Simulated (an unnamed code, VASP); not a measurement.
# TiS2 in two plane-wave programs, part 2 of 2

Wanted: the spread between two codes on one cell, functional and k mesh. The cell is taken from a series of runs on this material, whose earlier steps may have relaxed, scaled, displaced or heated it; both programs get it as it stands.

VASP 6.6.1 and the unnamed code.

So far: Set-up; VASP: relaxation of cell and atoms, PBE; the unnamed code: relaxation of cell and atoms, PBE; Side by side.

### Step 5. VASP: zone-centre phonons, PBE

Level of this step: PBE, no spin polarisation; plane waves and PAW (Ti_sv, S) (VASP).

Second derivatives magnify differences that forces hide, and they need a tight electronic threshold.

File INCAR:

```
SYSTEM = TiS2
PREC = Accurate
ENCUT = 500
EDIFF = 1E-08
NELM = 120
ISMEAR = 1
SIGMA = 0.2
LREAL = .FALSE.
ALGO = Normal
GGA = PE
NBANDS = 18
LASPH = .TRUE.
LORBIT = 11
LWAVE = .FALSE.
LCHARG = .FALSE.
ISIF = 2
IBRION = 8
GGA_COMPAT = .FALSE.
KPAR = 2
```

File POSCAR:

```
TiS2
1.0
    3.4120051724      0.0000000000      0.0000000000
   -1.7060025862      2.9548831572      0.0000000000
    0.0000000000      0.0000000000      6.5946298925
Ti S
1 2
Direct
    0.0000000000      0.0000000000      0.0000000000
    0.3333333333      0.6666666667      0.2155717174
    0.6666666667      0.3333333333      0.7844282826
```

File KPOINTS:

```
Automatic mesh
0
Gamma
6 6 3
0 0 0
```

The projector-augmented-wave data sets are Ti_sv and S (PBE family, release 64).

The run is started by

```
mpirun -np 2 vasp_std
```

Numbers of over 12 decimals in the logs are rounded to 6 here.

Log:

```text
[... set-up lines as in an earlier step ...]
 entering main loop
       N       E                     dE             d eps       ncg     rms          rms(c)
DAV:   1     0.212255893788E+03    0.21226E+03   -0.11236E+04   612   0.126E+03
DAV:   2    -0.150748127961E+01   -0.21376E+03   -0.20869E+03   678   0.335E+02
DAV:   3    -0.230369647695E+02   -0.21529E+02   -0.21218E+02   894   0.105E+02
DAV:   4    -0.238215137594E+02   -0.78455E+00   -0.78332E+00   804   0.193E+01
[...]
DAV:  20    -0.199388340197E+02   -0.10380E-07   -0.82378E-09   406   0.506E-04    0.224E-04
DAV:  21    -0.199388340344E+02   -0.14717E-07   -0.18112E-09   378   0.264E-04    0.773E-05
DAV:  22    -0.199388340340E+02    0.42110E-09   -0.29983E-10   370   0.125E-04
   1 F= -.19938834E+02 E0= -.19937582E+02  d E =-.375649E-02
 Linear response reoptimize wavefunctions to high precision
DAV:   1    -0.199388340334E+02    0.63892E-09   -0.74644E-11   384   0.613E-05
DAV:   2    -0.199388340334E+02   -0.20918E-10   -0.18886E-11   364   0.303E-05
 Linear response DOF=           4
 Linear response progress:
[...]
RMM:  15    -0.101359150578E+00   -0.20683E-07   -0.29887E-07  5322   0.101E-04    0.193E-06
RMM:  16    -0.101359163924E+00   -0.13346E-07    0.82265E-08  5347   0.752E-05    0.161E-06
RMM:  17    -0.101359164280E+00   -0.35595E-09   -0.93215E-08  5291   0.616E-05    0.912E-07
 first order change of Fermi-energy   0.19806E-04
 force on displaced ion       2 direction 1 :  -3.160  -0.000  -0.000
 Linear response progress:
  Degree of freedom:   4/  4
       N       E                     dE             d eps       ncg     rms          rms(c)
RMM:   1    -0.147252481909E+00   -0.14725E+00   -0.15093E-01  1470   0.201E+00
RMM:   2    -0.130077835361E+00    0.17175E-01   -0.10049E-02  1209   0.583E-01    0.166E-01
RMM:   3    -0.130481673675E+00   -0.40384E-03   -0.86154E-04  1169   0.209E-01    0.115E-01
RMM:   4    -0.130738934221E+00   -0.25726E-03   -0.59690E-04  1234   0.165E-01    0.708E-02
[...]
RMM:  17    -0.130972855400E+00   -0.32342E-08   -0.15467E-07  1475   0.785E-05    0.135E-05
RMM:  18    -0.130972865508E+00   -0.10108E-07   -0.36520E-08  1507   0.588E-05    0.406E-06
RMM:  19    -0.130972859280E+00    0.62280E-08   -0.35586E-08  1507   0.503E-05    0.103E-06
 first order change of Fermi-energy  -0.95212E-01
 force on displaced ion       2 direction 3 :   0.000   0.000  -9.122
 Linear response finished
```

Parts of OUTCAR (step 5):

```text
  Total       -0.0115489     -0.0115489      0.0357748     -0.0000000      0.0000000      0.0000000
  in kB       -0.2782996     -0.2782996      0.8620790     -0.0000000      0.0000000      0.0000000
  external PRESSURE =       0.1018266 kB  Pullay stress =       0.0000000 kB

 POSITION                                       TOTAL-FORCE (eV/Angst)
 -----------------------------------------------------------------------------------
      0.00000      0.00000      0.00000        -0.000000     -0.000000      0.000000
     -0.00000      1.96992      1.42162         0.000000     -0.000000      0.021059
      1.70600      0.98496      5.17301         0.000000      0.000000     -0.021059
 -----------------------------------------------------------------------------------
    total drift:                                0.000000      0.000000      0.000000

[... 2 further parts left out ...]
```

### Step 6. The unnamed code: zone-centre phonons, PBE

The same cell, functional, mesh and smearing now go to the unnamed code, which takes its cutoff from its data sets.

The cell is taken from a series of runs on this material, whose earlier steps may have relaxed, scaled, displaced or heated it; both programs get it as it stands.

File input.yaml:

```yaml
crystal:
  lattice:
    - [3.4120051724, 0.0, 0.0]
    - [-1.7060025862, 2.9548831572, 0.0]
    - [0.0, 0.0, 6.5946298925]
  atoms:
    - { symbol: Ti, position: [0.0, 0.0, 0.0] }
    - { symbol: S, position: [0.3333333333, 0.6666666667, 0.2155717174] }
    - { symbol: S, position: [0.6666666667, 0.3333333333, 0.7844282826] }
kpoints:
  mp_grid: { grid: [6, 6, 3] }
hamiltonian:
  xc: pbe
  pseudopotentials: { kind: paw, paw: { folder: soft_1 } }
scf:
  occupations: { method: methfessel_paxton, width: 0.2 }
output:
  eigenvalues: true
phonons:
  method: dfpt
  qmesh: [2, 2, 1]
  temperatures: { t_max: 1000, t_step: 50 }
  qpath:
    path:
      - [[0.0, 0.0, 0.0], [0.5, 0.0, 0.0], [0.33333333, 0.33333333, 0.0], [0.0, 0.0, 0.0], [0.0, 0.0, 0.5], [0.5, 0.0, 0.5], [0.33333333, 0.33333333, 0.5], [0.0, 0.0, 0.5]]
      - [[0.5, 0.0, 0.5], [0.5, 0.0, 0.0]]
      - [[0.33333333, 0.33333333, 0.5], [0.33333333, 0.33333333, 0.0]]
    npoints: 10
```

The run is started by

```
dft run input.yaml --threads 8 --pin off --max-ram 20480MiB --backend cpu --events-out ev --progress --plain --runs-dir out
```

Log:

```text
[...]
Crystal: 3 atoms, lattice volume = 66.488 Å³
Basis set: ecut = 420 eV, 1319 PW (Γ), exchange–correlation on 48×48×90 points (8 copies of the dense FFT grid, shifted against one another)
Bands: 16, of which v1, the nominal top of the filled ones, is band 12 counted from 1 (11 counted from 0)
Symmetry: 12 space group operations
k-points: 17 of 108
[...]
largest difference from the sums on the solved wave vectors: F 7.73e-2 eV, S 1.25e-4 and C_V 4.98e-5 eV/K
  zero-point energy: 0.108585 eV/cell   skipped modes (ω ≤ 0): 452, of them read as no rigid motion or as one in doubt: 449 (9.415e-1 modes/cell left out, lowest -217.50 cm⁻¹)   left out of the sums: 1.05e-1 of the cell's modes: C_V's classical limit lies that fraction below 3 k_B per atom; for a crystal, a wire or a layer, F and S can be off by more, and a phonons.interpolated_qmesh denser along its periods is the remedy for the sampling
[key lines of the parts left out:]
SCF converged after 14 iterations
Free energy (F): -4307.674982 eV
Fermi energy:    5.944995 eV
```

Run time: 4.8 s. Hardware: 8 threads of Arm Neoverse V2, shared host; peak memory 0.5 GiB.

### Step 7. Side by side

What differs besides the data sets and the points named for the pairs above, as far as they apply: VASP's run holds the zone centre alone. Total energies have different zeros and are not compared.

Both answers:

```
                  quantity  unnamed  VASP  difference
optical mode 1 to 2 (cm⁻¹)    43.5   58.7       -15.2
optical mode 3 to 4 (cm⁻¹)   228.1  228.6     -0.20 %
     optical mode 5 (cm⁻¹)   313.7  313.9     -0.08 %
     optical mode 6 (cm⁻¹)   359.9  362.6     -0.74 %
```

Modes are paired by rising frequency, not by their patterns, so a pair may set unlike modes beside each other; they are those without the splitting of longitudinal modes.

### Step 8. Outcome

```json
{
 "difference in volume (relaxation of cell and atoms, PBE)": "0.17 %",
 "r.m.s. difference of the optical zone-centre modes, each program's sorted by frequency (zone-centre phonons, PBE)": "8.9 cm⁻¹",
 "difference in optical mode 6 (zone-centre phonons, PBE)": "-0.7 %"
}
```

What this shows: The difference in volume is 0.17 % (relaxation of cell and atoms, PBE), within the 1.2 % picked in this series as the mark of a large difference, as far as the stopping tolerances let one tell. Among the rows given in per cent, the largest difference of the zone-centre phonons, PBE pair is in optical mode 6, -0.7 %. What causes the difference of the zone-centre phonons, PBE pair stays open here. Such differences can come from data sets, numerical settings and the points named under the comparisons, not from the functional's error against experiment.

[Lines on the potential files, build, host, timing and source positions are cut from VASP's logs without a mark.]

[Logs are printed without paths, hosts, clocks, repeated set-up lines and the standing remarks that a program may print on its own settings, such as how far it seeks lower states.]

[Hosts, paths, dates, database ids (printed as entryN), source tags and the programs' standing remarks are cut or masked in the printed files.]

[VASP runs that did not converge can be left out without a line of their own.]
